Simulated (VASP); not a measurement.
# GaIr (Pm-3m) in VASP: single point with PBEsol

Aim: the single point of GaIr with PBEsol.

Program: VASP 6.6.1. These are calculated values, not measurements. Logs are shortened: lines on timing, memory, paths and dates and some standing lists are left out, and cuts for length are marked.

## (1) The cell of the first run

Symmetry: Pm-3m, No. 221, cubic system. The conventional cell has a = 2.998 Å, b = 2.998 Å, c = 2.998 Å, α = 90.00°, β = 90.00°, γ = 90.00°. Within 3.4 Å of Ir (site symmetry m-3m) lie 8 Ga at 2.60 Å and 6 Ir at 3.00 Å. Within 3.4 Å of Ga (site symmetry m-3m) lie 8 Ir at 2.60 Å and 6 Ga at 3.00 Å.

## (2) Single point, PBEsol

File INCAR:

```
SYSTEM = GaIr
PREC = Accurate
ENCUT = 500
EDIFF = 1E-6
ISMEAR = -1
SIGMA = 0.1
LREAL = .False.
LASPH = .True.
NELM = 120
ALGO = Normal
ISIF = 2
LWAVE = .False.
LCHARG = .False.
GGA = PS
NBANDS = 18
GGA_COMPAT = .False.
```

File KPOINTS:

```
regular mesh
0
Gamma
  11 11 11
  0 0 0
```

File POSCAR:

```
GaIr
1.0
    2.9983115000      0.0000000000      0.0000000000
    0.0000000000      2.9983115000      0.0000000000
    0.0000000000      0.0000000000      2.9983115000
Ir Ga
1 1
Direct
    0.5000000000      0.5000000000      0.5000000000
    0.0000000000      0.0000000000      0.0000000000
```

Potentials or basis: VASP PAW PBE potentials, release 64 (Ir, Ga_d).

Run with:

```
$ cat potpaw_PBE.64/Ir/POTCAR potpaw_PBE.64/Ga_d/POTCAR > POTCAR
$ mpirun -np 1 vasp_std > vasp.out
```

OUTCAR:

```text
SYSTEM = GaIr
   PREC = Accurate
   ENCUT = 500
   EDIFF = 1E-6
   ISMEAR = -1
   LREAL = .False.
   LASPH = .True.
   NELM = 120
   ISIF = 2
   GGA = PS

 ion  position               nearest neighbor table
   1  0.500  0.500  0.500-   2 2.60   2 2.60   2 2.60   2 2.60   2 2.60   2 2.60   2 2.60   2 2.60

   2  0.000  0.000  0.000-   1 2.60   1 2.60   1 2.60   1 2.60   1 2.60   1 2.60   1 2.60   1 2.60

  LATTYP: Found a simple cubic cell.
 ALAT       =     2.9983115000

  Lattice vectors:

 A1 = (   2.9983115000,   0.0000000000,   0.0000000000)
 A2 = (   0.0000000000,   2.9983115000,   0.0000000000)
 A3 = (   0.0000000000,   0.0000000000,   2.9983115000)

Analysis of symmetry for initial positions (statically):
=====================================================================
 Subroutine PRICEL returns:
 Original cell was already a primitive cell.

 Routine SETGRP: Setting up the symmetry group for a
 simple cubic supercell.

 Subroutine GETGRP returns: Found 48 space group operations
 (whereof 48 operations were pure point group operations)
 out of a pool of 48 trial point group operations.

The static configuration has the point symmetry O_h .

Analysis of symmetry for dynamics (positions and initial velocities):
=====================================================================
 Subroutine PRICEL returns:
 Original cell was already a primitive cell.

 Routine SETGRP: Setting up the symmetry group for a
 simple cubic supercell.

 Subroutine GETGRP returns: Found 48 space group operations
 (whereof 48 operations were pure point group operations)
 out of a pool of 48 trial point group operations.

The dynamic configuration has the point symmetry O_h .

 Subroutine INISYM returns: Found 48 space group operations
 (whereof 48 operations are pure point group operations),
 and found     1 'primitive' translations

----------------------------------------------------------------------------------------

                                     Primitive cell

  volume of cell :      26.9544

  direct lattice vectors                    reciprocal lattice vectors
     2.998311500  0.000000000  0.000000000     0.333521050  0.000000000  0.000000000
     0.000000000  2.998311500  0.000000000     0.000000000  0.333521050  0.000000000
     0.000000000  0.000000000  2.998311500     0.000000000  0.000000000  0.333521050

  length of vectors
     2.998311500  2.998311500  2.998311500     0.333521050  0.333521050  0.333521050

  position of ions in fractional coordinates (direct lattice)
     0.500000000  0.500000000  0.500000000
     0.000000000  0.000000000  0.000000000

  ion indices of the primitive-cell ions
   primitive index   ion index
                 1           1
                 2           2

----------------------------------------------------------------------------------------

 KPOINTS: regular mesh

Automatic generation of k-mesh.
 Grid dimensions read from file:
 generate k-points for:   11   11   11

 Generating k-lattice:

  Cartesian coordinates                     Fractional coordinates (reciprocal lattice)
     0.030320095  0.000000000  0.000000000     0.090909091  0.000000000  0.000000000
     0.000000000  0.030320095  0.000000000     0.000000000  0.090909091  0.000000000
     0.000000000  0.000000000  0.030320095     0.000000000  0.000000000  0.090909091

  Length of vectors
     0.030320095  0.030320095  0.030320095

  Shift w.r.t. Gamma in fractional coordinates (k-lattice)
     0.000000000  0.000000000  0.000000000

 Subroutine IBZKPT returns following result:
 ===========================================

 Found     56 irreducible k-points:

 Following reciprocal coordinates:
            Coordinates               Weight
  0.000000  0.000000  0.000000      1.000000
  0.090909  0.000000  0.000000      6.000000
  0.181818  0.000000  0.000000      6.000000
  0.272727  0.000000  0.000000      6.000000
  0.363636  0.000000  0.000000      6.000000
  0.454545  0.000000  0.000000      6.000000
[... 16 lines left out ...]
  0.181818  0.090909  0.090909     24.000000
  0.272727  0.090909  0.090909     24.000000
 [... further k-points ...]
   k-points           NKPTS =     56   k-points in BZ     NKDIM =     56   number of bands    NBANDS=     18
   number of dos      NEDOS =    301   number of ions     NIONS =      2
   total plane-waves  NPLWV =  13824
   dimension x,y,z NGX =    24 NGY =   24 NGZ =   24
   dimension x,y,z NGXF=    48 NGYF=   48 NGZF=   48
   ions per type =               1   1
   NGX,Y,Z   is equivalent  to a cutoff of  13.31, 13.31, 13.31 a.u.
   NGXF,Y,Z  is equivalent  to a cutoff of  26.61, 26.61, 26.61 a.u.
 SYSTEM =  GaIr
   PREC   = accura    normal or accurate (medium, high low for compatibility)
   ISTART =      0    job   : 0-new  1-cont  2-samecut
   ICHARG =      2    charge: 1-file 2-atom 10-const
   ISPIN  =      1    spin polarized calculation?
   LNONCOLLINEAR =      F non collinear calculations
   LSORBIT =      F    spin-orbit coupling
   LASPH  =      T    aspherical Exc in radial PAW
   ENCUT  =  500.0 eV  36.75 Ry    6.06 a.u.   5.47  5.47  5.47*2*pi/ulx,y,z
   NELM   =    120;   NELMIN=  2; NELMDL= -5     # of ELM steps
   EDIFF  = 0.1E-05   stopping-criterion for ELM
   LREAL  =      F    real-space projection
[... 7 lines left out ...]
   TEBEG  =    0.0;   TEEND  =   0.0 temperature during run
   PSTRESS=    0.0 pullay stress
   NELECT =      22.0000    total number of electrons
   NUPDOWN=      -1.0000    fix difference up-down
   EMIN   =  10.00;   EMAX   =-10.00  energy-range for DOS
   EFERMI =   0.00;   METHOD = LEGACY
   ISMEAR =    -1;   SIGMA  =   0.10  broadening in eV -4-tet -1-fermi 0-gaus
   EFERMI_NEDOS =   21; number of points for ismear=-14 and -15
   IALGO  =     38    algorithm
   IMIX   =      4    mixing-type and parameters
     AMIX     =   0.40;   BMIX     =  1.00
     AMIX_MAG =   1.60;   BMIX_MAG =  1.00
  volume/ion in A,a.u.               =      13.48        90.95
  Fermi-wavevector in a.u.,A,eV,Ry     =   1.529933  2.891153 31.847073  2.340694
  Thomas-Fermi vector in A             =   2.637485
   LORBIT       =      0    0 simple, 1 ext, 2 COOP (PROOUT), +10 PAW based schemes
   GGA     = PS    functional components
   LHFCALC =     F    Hartree Fock is set to
   AEXX    =    0.0000 exact exchange contribution
   IVDW    =     0    specifies the selected vdW correction
   LEPSILON=     F    determine dielectric tensor
   LRPA    =     F    only Hartree local field effects (RPA)
 non-spin polarized calculation
  energy-cutoff  :      500.00
  volume of cell :       26.95
 maximum number of plane-waves:       711
 NGX is ok and might be reduce to    24
   NGX = 11   NGY = 11   NGZ = 11

 number of electron      22.0000003 magnetization

 Free energy of the ion-electron system (eV)
  ---------------------------------------------------
  ext. energy  EPLUGINS =         0.00000000
  ---------------------------------------------------
  free energy    TOTEN  =       -13.98728528 eV

  energy without entropy =      -13.96610606  energy(sigma->0) =      -13.97669567

 E-fermi :  10.1127     XC(G=0): -13.6899

 val. band max:       10.1000908325   @ k =   0.4545   0.4545   0.0909
 cond. band min:      10.2047116173   @ k =   0.3636   0.0000   0.0000
 fundamental gap:      0.1046207848
 Fermi energy:        10.1127383501

 k-point     1 :       0.0000    0.0000    0.0000
  band No.  band energies     occupation
      1      -5.5075      2.00000
      2      -5.5075      2.00000
      3      -5.2329      2.00000
      4      -5.2329      2.00000
      5      -5.2329      2.00000
      6      -3.0353      2.00000
[... 10 lines left out ...]
     17      22.7935      0.00000
     18      28.3264      0.00000

 k-point     2 :       0.0909    0.0000    0.0000
  band No.  band energies     occupation
      1      -5.5016      2.00000
      2      -5.4868      2.00000
      3      -5.2370      2.00000
      4      -5.2370      2.00000
      5      -5.2302      2.00000
      6      -2.8672      2.00000
[... 10 lines left out ...]
     17      23.4023      0.00000
     18      28.4160      0.00000

 k-point     3 :       0.1818    0.0000    0.0000
  band No.  band energies     occupation
      1      -5.4857      2.00000
      2      -5.4318      2.00000
      3      -5.2481      2.00000
      4      -5.2481      2.00000
      5      -5.2229      2.00000
      6      -2.3706      2.00000
[... 10 lines left out ...]
     17      25.4694      0.00000
     18      28.1251      0.00000

 k-point     4 :       0.2727    0.0000    0.0000
  band No.  band energies     occupation
      1      -5.4648      2.00000
      2      -5.3611      2.00000
      3      -5.2626      2.00000
      4      -5.2626      2.00000
      5      -5.2134      2.00000
      6      -1.5689      2.00000
[... 10 lines left out ...]
     17      26.5717      0.00000
     18      26.5725      0.00000

 k-point     5 :       0.3636    0.0000    0.0000
  band No.  band energies     occupation
      1      -5.4456      2.00000
      2      -5.2973      2.00000
      3      -5.2757      2.00000
      4      -5.2757      2.00000
      5      -5.2046      2.00000
      6      -0.5006      2.00000
[... 10 lines left out ...]
     17      24.5142      0.00000
     18      24.5612      0.00000

 k-point     6 :       0.4545    0.0000    0.0000
  band No.  band energies     occupation
      1      -5.4342      2.00000
      2      -5.2834      2.00000
      3      -5.2834      2.00000
      4      -5.2598      2.00000
      5      -5.1994      2.00000
      6       0.7712      2.00000
[... 307 lines left out ...]
 k-point    21 :       0.4545    0.4545    0.0000
  band No.  band energies     occupation
      1      -5.5157      2.00000
      2      -5.3818      2.00000
      3      -5.3467      2.00000
      4      -5.3432      2.00000
      5      -5.0784      2.00000
      6       1.4457      2.00000
[... 10 lines left out ...]
     17      22.8471      0.00000
     18      26.7355      0.00000

 k-point    22 :       0.0909    0.0909    0.0909
  band No.  band energies     occupation
      1      -5.4683      2.00000
      2      -5.4683      2.00000
      3      -5.2460      2.00000
      4      -5.2460      2.00000
      5      -5.2321      2.00000
      6      -2.5324      2.00000
[... 10 lines left out ...]
     17      22.9007      0.00000
     18      28.5960      0.00000

 k-point    23 :       0.1818    0.0909    0.0909
  band No.  band energies     occupation
      1      -5.4548      2.00000
      2      -5.4135      2.00000
      3      -5.2632      2.00000
      4      -5.2576      2.00000
      5      -5.2318      2.00000
      6      -2.0424      2.00000
[... 10 lines left out ...]
     17      25.0145      0.00000
     18      26.8609      0.00000

 k-point    24 :       0.2727    0.0909    0.0909
  band No.  band energies     occupation
      1      -5.4370      2.00000
      2      -5.3433      2.00000
      3      -5.2876      2.00000
      4      -5.2728      2.00000
      5      -5.2280      2.00000
      6      -1.2575      2.00000
[... 10 lines left out ...]
     17      24.4746      0.00000
     18      26.4664      0.00000

 [... further k-points ...]
[... 5 lines left out ...]
  --------------------------------------------------------------------------------------
  -------------------------------------------------------------------------------------
  Total        1.0416158      1.0416158      1.0416158     -0.0000000      0.0000000     -0.0000000
  in kB       61.9138615     61.9138615     61.9138615     -0.0000000      0.0000000     -0.0000000
  external PRESSURE =      61.9138615 kB  Pullay stress =       0.0000000 kB

 VOLUME and BASIS-vectors are now :
 -----------------------------------------------------------------------------
  energy-cutoff  :      500.00
  volume of cell :       26.95
      direct lattice vectors                 reciprocal lattice vectors
     2.998311500  0.000000000  0.000000000     0.333521050  0.000000000  0.000000000
     0.000000000  2.998311500  0.000000000     0.000000000  0.333521050  0.000000000
     0.000000000  0.000000000  2.998311500     0.000000000  0.000000000  0.333521050

 POSITION                                       TOTAL-FORCE (eV/Angst)
 -----------------------------------------------------------------------------------
      1.49916      1.49916      1.49916         0.000000      0.000000      0.000000
      0.00000      0.00000      0.00000         0.000000      0.000000      0.000000
 -----------------------------------------------------------------------------------
    total drift:                                0.000000      0.000000     -0.000000

  FREE ENERGIE OF THE ION-ELECTRON SYSTEM (eV)
  ---------------------------------------------------
  free  energy   TOTEN  =       -13.9872852836 eV

  energy  without entropy=      -13.9661060585  energy(sigma->0) =      -13.97669567
```

It took 10 s on 1 thread of Intel Xeon Platinum 8375C at 2.90GHz (Ice Lake), shared host; peak memory 0.16 GiB.

What came out:

| Property | Result |
| --- | --- |
| Free energy | -13.9873 eV |
| Pressure | 6.2 GPa |
| Band gap on the k mesh | zero (band 11 reaches 10.37 eV, above the bottom of band 12 at 10.02 eV) |

Levels at points of the mesh, in eV from the Fermi level:
```
           k point  band 8  band 9  band 10  band 11  band 12  band 13  band 14  band 15
(0.00, 0.00, 0.00)   -5.32   -1.48    -1.48    -1.48     3.82     3.82     3.82     9.52
```

Caveat: the PAW data sets were made with another functional, which shifts forces and pressure a little; spin-orbit coupling is left out, which moves the levels of the heavy elements.
